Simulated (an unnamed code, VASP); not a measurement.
# AlN in two plane-wave programs

Aim: how closely do two programs agree when they are given the same cell, functional and k mesh? The cell is taken from a series of runs on this material, whose earlier steps may have relaxed, scaled, displaced or heated it; both programs get it as it stands.

Calculated with the unnamed code; plane waves, with VASP 6.6.1 beside it; LDA.

### 1. Set-up

The structure is cubic, space group Fm-3m (No. 225). Conventional cell: a = 3.970 Å, b = 3.970 Å, c = 3.970 Å, α = 90.00°, β = 90.00°, γ = 90.00°. Nearest to Al lie 6 N at 1.98 Å. Nearest to N lie 6 Al at 1.98 Å. Farther neighbours and most contacts between anions are not listed.

Structure file:

```cif
data_structure
_symmetry_space_group_name_H-M 'P 1'
_symmetry_Int_Tables_number 1
_cell_length_a 2.8070
_cell_length_b 2.8070
_cell_length_c 2.8070
_cell_angle_alpha 60.000
_cell_angle_beta 60.000
_cell_angle_gamma 60.000
_cell_volume 15.64
loop_
_atom_site_label
_atom_site_type_symbol
_atom_site_fract_x
_atom_site_fract_y
_atom_site_fract_z
_atom_site_occupancy
Al1 Al 0.50000 0.50000 0.50000 1
N2 N 0.00000 0.00000 0.00000 1
```

### 2. VASP: zone-centre phonons, LDA

Second derivatives magnify differences that forces hide, and they need a tight electronic threshold.

Lines of VASP's logs that name or quote its potential files are left out.

INCAR reads:

```
SYSTEM = AlN
PREC = Accurate
ENCUT = 600
EDIFF = 1E-08
NELM = 120
ISMEAR = 0
SIGMA = 0.01
LREAL = .FALSE.
ALGO = Normal
GGA = CA
NBANDS = 10
LORBIT = 11
LWAVE = .FALSE.
LCHARG = .FALSE.
ISIF = 2
IBRION = 8
LEPSILON = .TRUE.
LASPH = .TRUE.
GGA_COMPAT = .FALSE.
EFERMI = MIDGAP
KPAR = 2
```

POSCAR reads:

```
AlN
1.0
    0.0000000000      1.9848415363      1.9848415363
    1.9848415363      0.0000000000      1.9848415363
    1.9848415363      1.9848415363      0.0000000000
Al N
1 1
Direct
    0.5000000000      0.5000000000      0.5000000000
    0.0000000000      0.0000000000      0.0000000000
```

KPOINTS reads:

```
Automatic mesh
0
Gamma
12 12 12
0 0 0
```

The projector-augmented-wave data sets are Al and N (LDA family, release 64).

On the command line:

```
$ mpirun -np 2 vasp_std
```

Numbers of over 12 decimals in the logs are rounded to 6 here.

Log:

```text
[banner, memory and clock lines left out]
running    2 mpi-ranks, on    1 nodes
 distrk:  each k-point on    1 cores,    2 groups
 distr:  one band on    1 cores,    1 groups

 POSCAR found type information on POSCAR AlN
 POSCAR found :  2 types and       2 ions
 LDA part: xc-table for (Slater(with rela. corr.)+CA(PZ))
 , standard interpolation
 POSCAR, INCAR and KPOINTS ok, starting setup
 FFT: planning ... GRIDC
 FFT: planning ... GRID_SOFT
 FFT: planning ... GRID
 WAVECAR not read
 entering main loop
       N       E                     dE             d eps       ncg     rms          rms(c)
DAV:   1     0.692317228517E+01    0.69232E+01   -0.44010E+03  1440   0.825E+02
DAV:   2    -0.175383839049E+02   -0.24462E+02   -0.23202E+02  1802   0.124E+02
DAV:   3    -0.181537211320E+02   -0.61534E+00   -0.61407E+00  1734   0.168E+01
DAV:   4    -0.181552477290E+02   -0.15266E-02   -0.15265E-02  1628   0.102E+00
DAV:   5    -0.181552547366E+02   -0.70075E-05   -0.70075E-05  1628   0.705E-02    0.792E+00
DAV:   6    -0.162768597266E+02    0.18784E+01   -0.82794E+00  1504   0.165E+01    0.287E+00
DAV:   7    -0.162341897699E+02    0.42670E-01   -0.14451E-01  1636   0.291E+00    0.175E+00
DAV:   8    -0.162152352174E+02    0.18955E-01   -0.12173E-02  1466   0.111E+00    0.244E-01
DAV:   9    -0.162151510574E+02    0.84160E-04   -0.46539E-04  1672   0.133E-01    0.148E-01
DAV:  10    -0.162151516349E+02   -0.57747E-06   -0.14999E-05  1564   0.322E-02    0.214E-02
DAV:  11    -0.162151513731E+02    0.26177E-06   -0.41571E-07  1698   0.533E-03    0.438E-03
DAV:  12    -0.162151513675E+02    0.56457E-08   -0.25940E-08  1522   0.120E-03
   1 F= -.16215151E+02 E0= -.16215151E+02  d E =0.000000E+00
 Linear response reoptimize wavefunctions to high precision
DAV:   1    -0.162151513675E+02   -0.37573E-10   -0.36549E-10  1046   0.154E-04
 Linear response G [H, r] |phi>, progress :
  Direction:   1
       N       E                     dE             d eps       ncg     rms
RMM:   1    -0.362732815824E+02   -0.36273E+02    0.41205E+00  3423   0.490E+01
RMM:   2    -0.320022785902E+02    0.42710E+01   -0.13808E+00  2301   0.922E+00
RMM:   3    -0.320068135451E+02   -0.45350E-02   -0.91840E-03  2392   0.704E-01
RMM:   4    -0.320068730226E+02   -0.59477E-04   -0.84547E-05  2512   0.701E-02
RMM:   5    -0.320068744583E+02   -0.14358E-05   -0.68997E-06  2530   0.774E-03
RMM:   6    -0.320068745060E+02   -0.47689E-07   -0.61403E-06  2580   0.951E-04
RMM:   7    -0.320068746128E+02   -0.10684E-06   -0.65571E-06  2299   0.206E-04
RMM:   8    -0.320068748696E+02   -0.25677E-06   -0.78443E-06  1933   0.137E-04
RMM:   9    -0.320068748443E+02    0.25282E-07   -0.57994E-06  1790   0.135E-04
RMM:  10    -0.320068748129E+02    0.31427E-07   -0.97987E-06  1619   0.136E-04
RMM:  11    -0.320068748490E+02   -0.36044E-07   -0.89088E-06  1369   0.137E-04
 Linear response G [H, r] |phi>, progress :
  Direction:   2
       N       E                     dE             d eps       ncg     rms
RMM:   1    -0.351502096922E+02   -0.35150E+02   -0.14482E+01  3431   0.470E+01
RMM:   2    -0.316320615671E+02    0.35181E+01   -0.11041E+00  2291   0.856E+00
RMM:   3    -0.316374445150E+02   -0.53829E-02   -0.62194E-03  2382   0.626E-01
RMM:   4    -0.316375063550E+02   -0.61840E-04   -0.43203E-05  2485   0.612E-02
RMM:   5    -0.316375075382E+02   -0.11831E-05    0.56871E-06  2523   0.667E-03
RMM:   6    -0.316375075204E+02    0.17751E-07    0.66094E-06  2569   0.813E-04
RMM:   7    -0.316375074529E+02    0.67541E-07    0.69256E-06  2273   0.186E-04
RMM:   8    -0.316375075000E+02   -0.47145E-07    0.66215E-06  1917   0.129E-04
RMM:   9    -0.316375075038E+02   -0.37369E-08    0.64070E-06  1753   0.129E-04
RMM:  10    -0.316375075402E+02   -0.36483E-07    0.21645E-07  1520   0.130E-04
RMM:  11    -0.316375075321E+02    0.81052E-08   -0.29077E-06  1344   0.131E-04
 Linear response G [H, r] |phi>, progress :
  Direction:   3
       N       E                     dE             d eps       ncg     rms
RMM:   1    -0.272756893471E+02   -0.27276E+02    0.82553E+01  3119   0.474E+01
RMM:   2    -0.236687593673E+02    0.36069E+01   -0.10282E+00  2268   0.789E+00
RMM:   3    -0.236705071266E+02   -0.17478E-02   -0.63003E-03  2353   0.577E-01
RMM:   4    -0.236705212660E+02   -0.14139E-04   -0.56820E-05  2409   0.571E-02
RMM:   5    -0.236705217681E+02   -0.50205E-06   -0.69538E-07  2434   0.630E-03
RMM:   6    -0.236705217786E+02   -0.10535E-07    0.24967E-07  2432   0.811E-04
RMM:   7    -0.236705217741E+02    0.45358E-08    0.13405E-06  2088   0.185E-04
RMM:   8    -0.236705217052E+02    0.68851E-07   -0.31021E-08  1826   0.127E-04
RMM:   9    -0.236705217066E+02   -0.13260E-08   -0.10542E-06  1687   0.125E-04
RMM:  10    -0.236705217065E+02    0.28233E-10    0.15089E-07  1521   0.126E-04
RMM:  11    -0.236705217065E+02    0.22368E-10    0.11321E-06  1286   0.126E-04
 Linear response to external field (no local field effect), progress :
  Direction:   1
       N       E                     dE             d eps       ncg     rms          rms(c)
RMM:   1    -0.216683054655E+00   -0.21668E+00   -0.75091E-01  3209   0.215E+00
RMM:   2    -0.218111964248E+00   -0.14289E-02   -0.10658E-03  2326   0.199E-01
RMM:   3    -0.218122135793E+00   -0.10172E-04   -0.73468E-06  2343   0.171E-02
[...]
RMM:   1    -0.104161299838E+00   -0.10416E+00   -0.27759E-01  3113   0.156E+00
RMM:   2    -0.104953756711E+00   -0.79246E-03   -0.49349E-04  2294   0.139E-01
RMM:   3    -0.104958082265E+00   -0.43256E-05   -0.25844E-06  2312   0.108E-02
RMM:   4    -0.104958105937E+00   -0.23673E-07   -0.28072E-08  2310   0.106E-03
RMM:   5    -0.104958106255E+00   -0.31752E-09   -0.38754E-10  1936   0.121E-04
 change of polarisation eV/A/(eV/A) component  3 :     0.036    -0.045     0.210
 dielectric tensor                  component  3 :     0.422    -0.516     3.429
 Linear response to external field, progress :
  Direction:   1
       N       E                     dE             d eps       ncg     rms          rms(c)
RMM:   1    -0.178155660035E+00   -0.17816E+00   -0.59046E-01  7153   0.192E+00
RMM:   2    -0.179361801265E+00   -0.12061E-02   -0.90674E-04  5198   0.181E-01    0.630E-01
RMM:   3    -0.174633853025E+00    0.47279E-02   -0.19963E-03  5014   0.312E-01    0.370E-01
RMM:   4    -0.179622882888E+00   -0.49890E-02   -0.26457E-03  5086   0.368E-01    0.503E-02
RMM:   5    -0.180502012836E+00   -0.87913E-03   -0.40969E-05  5329   0.543E-02    0.670E-03
RMM:   6    -0.180569902106E+00   -0.67889E-04   -0.15750E-07  5430   0.368E-03    0.291E-03
RMM:   7    -0.180588011205E+00   -0.18109E-04   -0.41196E-08  5497   0.156E-03    0.169E-04
RMM:   8    -0.180589016591E+00   -0.10054E-05   -0.32496E-10  4944   0.112E-04    0.648E-05
RMM:   9    -0.180589249985E+00   -0.23339E-06   -0.65242E-11  3155   0.372E-05    0.504E-06
 change of polarisation eV/A/(eV/A) component  1 :     0.340     0.112     0.037
 dielectric tensor                  component  1 :     4.939     1.297     0.433
 Linear response to external field, progress :
  Direction:   2
       N       E                     dE             d eps       ncg     rms          rms(c)
RMM:   1    -0.178084549096E+00   -0.17808E+00   -0.58975E-01  7178   0.193E+00
RMM:   2    -0.179361819723E+00   -0.12773E-02   -0.90383E-04  5204   0.181E-01    0.630E-01
RMM:   3    -0.174633786923E+00    0.47280E-02   -0.19977E-03  5023   0.312E-01    0.370E-01
RMM:   4    -0.179622845863E+00   -0.49891E-02   -0.26475E-03  5097   0.368E-01    0.503E-02
RMM:   5    -0.180501994422E+00   -0.87915E-03   -0.40971E-05  5334   0.543E-02    0.669E-03
RMM:   6    -0.180569930305E+00   -0.67936E-04   -0.15680E-07  5436   0.368E-03    0.291E-03
RMM:   7    -0.180588010634E+00   -0.18080E-04   -0.41059E-08  5502   0.156E-03    0.169E-04
RMM:   8    -0.180589030075E+00   -0.10194E-05   -0.42436E-11  4964   0.113E-04    0.634E-05
RMM:   9    -0.180589248029E+00   -0.21795E-06    0.39591E-11  3102   0.368E-05    0.498E-06
 change of polarisation eV/A/(eV/A) component  2 :     0.099     0.340     0.010
 dielectric tensor                  component  2 :     1.150     4.939     0.120
 Linear response to external field, progress :
  Direction:   3
       N       E                     dE             d eps       ncg     rms          rms(c)
RMM:   1    -0.178084481572E+00   -0.17808E+00   -0.58975E-01  7175   0.193E+00
RMM:   2    -0.179361855273E+00   -0.12774E-02   -0.90245E-04  5203   0.181E-01    0.630E-01
RMM:   3    -0.174633822799E+00    0.47280E-02   -0.19964E-03  5024   0.312E-01    0.370E-01
RMM:   4    -0.179622937136E+00   -0.49891E-02   -0.26464E-03  5097   0.368E-01    0.503E-02
RMM:   5    -0.180502018984E+00   -0.87908E-03   -0.40938E-05  5337   0.542E-02    0.670E-03
RMM:   6    -0.180569924114E+00   -0.67905E-04   -0.15665E-07  5441   0.368E-03    0.291E-03
RMM:   7    -0.180588013529E+00   -0.18089E-04   -0.41050E-08  5502   0.156E-03    0.169E-04
RMM:   8    -0.180589029025E+00   -0.10155E-05   -0.92124E-11  4960   0.113E-04    0.634E-05
RMM:   9    -0.180589248357E+00   -0.21933E-06    0.40723E-11  3123   0.368E-05    0.498E-06
 change of polarisation eV/A/(eV/A) component  3 :     0.022     0.083     0.340
 dielectric tensor                  component  3 :     0.255     0.964     4.939
 Linear response DOF=           2
 Linear response progress:
  Degree of freedom:   1/  2
       N       E                     dE             d eps       ncg     rms          rms(c)
RMM:   1    -0.547547443596E-02   -0.54755E-02    0.31615E-03  7292   0.675E-01
RMM:   2    -0.507284397592E-02    0.40263E-03   -0.15118E-04  4952   0.104E-01    0.714E-02
RMM:   3    -0.499501544373E-02    0.77829E-04   -0.56245E-05  5135   0.490E-02    0.368E-02
RMM:   4    -0.501317344665E-02   -0.18158E-04   -0.40976E-05  5148   0.415E-02    0.690E-03
RMM:   5    -0.501401850760E-02   -0.84506E-06   -0.36155E-07  5231   0.477E-03    0.735E-04
RMM:   6    -0.501375245291E-02    0.26605E-06   -0.19598E-09  5270   0.397E-04    0.293E-04
RMM:   7    -0.501320941514E-02    0.54304E-06   -0.87251E-10  5285   0.229E-04    0.142E-05
RMM:   8    -0.501324385069E-02   -0.34436E-07   -0.56312E-11  5534   0.224E-05    0.676E-06
RMM:   9    -0.501324611198E-02   -0.22613E-08   -0.62235E-11  5400   0.726E-06    0.462E-07
 first order change of Fermi-energy   0.21989E-04
 force on displaced ion       1 direction 1 :  -9.283   0.000   0.000
 Born effective charge ion    1 direction 1 :   2.910   0.000   0.000
 Linear response progress:
  Degree of freedom:   2/  2
       N       E                     dE             d eps       ncg     rms          rms(c)
RMM:   1    -0.229919902371E+00   -0.22992E+00    0.18607E-01  6279   0.321E+00
RMM:   2    -0.231155815062E+00   -0.12359E-02   -0.20161E-03  5023   0.386E-01    0.191E-01
RMM:   3    -0.232089856108E+00   -0.93404E-03   -0.59390E-04  4650   0.177E-01    0.958E-02
RMM:   4    -0.234098328158E+00   -0.20085E-02   -0.51686E-04  4661   0.162E-01    0.228E-02
RMM:   5    -0.234175061360E+00   -0.76733E-04   -0.11260E-05  5291   0.278E-02    0.160E-03
RMM:   6    -0.234187885991E+00   -0.12825E-04   -0.64457E-08  5348   0.209E-03    0.763E-04
RMM:   7    -0.234189784640E+00   -0.18986E-05   -0.48273E-09  5412   0.551E-04    0.728E-05
RMM:   8    -0.234188868507E+00    0.91613E-06   -0.30544E-10  5589   0.675E-05    0.358E-05
RMM:   9    -0.234188734609E+00    0.13390E-06   -0.44114E-10  5724   0.245E-05    0.114E-06
RMM:  10    -0.234188760399E+00   -0.25790E-07   -0.15215E-09  5008   0.141E-05    0.411E-07
RMM:  11    -0.234188759033E+00    0.13659E-08   -0.18723E-09  3824   0.131E-05    0.154E-07
 first order change of Fermi-energy   0.11856E-02
 force on displaced ion       2 direction 1 :  -9.281   0.000   0.000
 Born effective charge ion    2 direction 1 :  -2.910   0.000   0.000
 Born effective charges drift removed
 Linear response finished
```

From OUTCAR (step 2):

```text
ion  position               nearest neighbor table
   1  0.500  0.500  0.500-   2 1.98   2 1.98   2 1.98   2 1.98   2 1.98   2 1.98
   2  0.000  0.000  0.000-   1 1.98   1 1.98   1 1.98   1 1.98   1 1.98   1 1.98

  LATTYP: Found a face centered cubic cell.
 ALAT       =     3.9696830726

 Subroutine GETGRP returns: Found 48 space group operations
 (whereof 48 operations were pure point group operations)

The static configuration has the point symmetry O_h .

 Found     72 irreducible k-points:

   k-points           NKPTS =     72   k-points in BZ     NKDIM =     72   number of bands    NBANDS=     10

   dimension x,y,z NGX =    24 NGY =   24 NGZ =   24
   dimension x,y,z NGXF=    48 NGYF=   48 NGZF=   48

   ENCUT  =  600.0 eV  44.10 Ry    6.64 a.u.   5.61  5.61  5.61*2*pi/ulx,y,z

   NELECT =       8.0000    total number of electrons

 k-points in reciprocal lattice and weights: Automatic mesh
   0.00000000  0.00000000  0.00000000       0.001
   0.08333333  0.00000000  0.00000000       0.005
   0.16666667  0.00000000  0.00000000       0.005
   0.25000000  0.00000000  0.00000000       0.005
   0.33333333  0.00000000  0.00000000       0.005
   0.41666667  0.00000000  0.00000000       0.005
   0.50000000  0.00000000  0.00000000       0.002
   0.08333333  0.08333333  0.00000000       0.003
   0.16666667  0.08333333  0.00000000       0.014
[...]
-0.33333333  0.50000000  0.16666667       0.007
  -0.25000000  0.50000000  0.25000000       0.003

 average (electrostatic) potential at core
       1 -66.5705       2 -56.1542

  Total        0.9535584      0.9535584      0.9535584      0.0000000      0.0000000      0.0000000
  in kB       97.6900613     97.6900613     97.6900613      0.0000000      0.0000000      0.0000000
  external PRESSURE =      97.6900613 kB  Pullay stress =       0.0000000 kB

  energy-cutoff  :      600.00
  volume of cell :       15.64
      direct lattice vectors                 reciprocal lattice vectors
     0.000000000  1.984841536  1.984841536    -0.251909279  0.251909279  0.251909279
     1.984841536  0.000000000  1.984841536     0.251909279 -0.251909279  0.251909279
     1.984841536  1.984841536  0.000000000     0.251909279  0.251909279 -0.251909279

 POSITION                                       TOTAL-FORCE (eV/Angst)
 -----------------------------------------------------------------------------------
      1.98484      1.98484      1.98484         0.000000      0.000000     -0.000000
      0.00000      0.00000      0.00000        -0.000000      0.000000      0.000000
 -----------------------------------------------------------------------------------
    total drift:                                0.000000     -0.000000     -0.000000

 MACROSCOPIC STATIC DIELECTRIC TENSOR (including local field effects in DFT)
 ------------------------------------------------------
           4.939202    -0.000000     0.000000
           0.000000     4.939202     0.000000
          -0.000000     0.000000     4.939202
 ------------------------------------------------------

 PIEZOELECTRIC TENSOR (including local field effects)  for field in x, y, z        (C/m^2)
          XX          YY          ZZ          XY          YZ          ZX
  --------------------------------------------------------------------------------
  x     0.00000     0.00000     0.00000     0.00000     0.00000     0.00000
  y     0.00000     0.00000     0.00000     0.00000     0.00000     0.00000
  z     0.00000     0.00000     0.00000     0.00000     0.00000     0.00000

 BORN EFFECTIVE CHARGES (including local field effects) (in |e|, cummulative output)
 ---------------------------------------------------------------------------------
 ion    1
    1     2.91011    -0.00000     0.00000
    2     0.00000     2.91011     0.00000
    3     0.00000     0.00000     2.91011
 ion    2
    1    -2.91011     0.00000     0.00000
    2    -0.00000    -2.91011     0.00000
    3     0.00000     0.00000    -2.91011

 Eigenvectors and eigenvalues of the dynamical matrix
 ----------------------------------------------------

   1 f  =   15.687409 THz    98.566898 2PiTHz  523.275643 cm-1    64.877882 meV
             X         Y         Z           dx          dy          dz
      1.984842  1.984842  1.984842     0.000000    0.584531    0.000000
      0.000000  0.000000  0.000000    -0.000000   -0.811372    0.000000

   2 f  =   15.687409 THz    98.566898 2PiTHz  523.275643 cm-1    64.877882 meV
             X         Y         Z           dx          dy          dz
      1.984842  1.984842  1.984842     0.000000    0.000000   -0.584531
      0.000000  0.000000  0.000000     0.000000    0.000000    0.811372

   3 f  =   15.687409 THz    98.566898 2PiTHz  523.275643 cm-1    64.877882 meV
             X         Y         Z           dx          dy          dz
      1.984842  1.984842  1.984842    -0.584531    0.000000   -0.000000
      0.000000  0.000000  0.000000     0.811372   -0.000000   -0.000000

   4 f/i=    0.000631 THz     0.003963 2PiTHz    0.021041 cm-1     0.002609 meV
             X         Y         Z           dx          dy          dz
      1.984842  1.984842  1.984842     0.792815    0.089591    0.147451
      0.000000  0.000000  0.000000     0.571162    0.064543    0.106227

   5 f/i=    0.000631 THz     0.003963 2PiTHz    0.021041 cm-1     0.002609 meV
             X         Y         Z           dx          dy          dz
      1.984842  1.984842  1.984842     0.140198    0.069634   -0.796128
      0.000000  0.000000  0.000000     0.101002    0.050166   -0.573549

   6 f/i=    0.000631 THz     0.003963 2PiTHz    0.021041 cm-1     0.002609 meV
             X         Y         Z           dx          dy          dz
      1.984842  1.984842  1.984842    -0.100562    0.803398    0.052561
      0.000000  0.000000  0.000000    -0.072447    0.578786    0.037866

 MACROSCOPIC STATIC DIELECTRIC TENSOR IONIC CONTRIBUTION
 ------------------------------------------------------
          10.557007     0.000000     0.000000
           0.000000    10.557007    -0.000000
           0.000000    -0.000000    10.557007
 ------------------------------------------------------

 ELASTIC MODULI CONTR FROM IONIC RELAXATION (kBar)
 Direction    XX          YY          ZZ          XY          YZ          ZX
 --------------------------------------------------------------------------------
 XX           0.0000      0.0000      0.0000      0.0000      0.0000      0.0000
 YY           0.0000      0.0000      0.0000      0.0000      0.0000      0.0000
 ZZ           0.0000      0.0000      0.0000      0.0000      0.0000      0.0000
 XY           0.0000      0.0000      0.0000      0.0000      0.0000      0.0000
 YZ           0.0000      0.0000      0.0000      0.0000      0.0000      0.0000
 ZX           0.0000      0.0000      0.0000      0.0000      0.0000      0.0000
 --------------------------------------------------------------------------------

 PIEZOELECTRIC TENSOR IONIC CONTR  for field in x, y, z        (C/m^2)
          XX          YY          ZZ          XY          YZ          ZX
  --------------------------------------------------------------------------------
  x     0.00000     0.00000     0.00000     0.00000     0.00000     0.00000
  y     0.00000     0.00000     0.00000     0.00000     0.00000     0.00000
  z     0.00000     0.00000     0.00000     0.00000     0.00000     0.00000
```

(Part 1 of 2 ends here.)

[Lines on the potential files, build, host, timing and source positions are cut from VASP's logs without a mark.]

[Logs are printed without paths, hosts, clocks, repeated set-up lines and the standing remarks that a program may print on its own settings, such as how far it seeks lower states.]

[Hosts, paths, dates, database ids (printed as entryN), source tags and the programs' standing remarks are cut or masked in the printed files.]

[VASP runs that did not converge can be left out without a line of their own.]
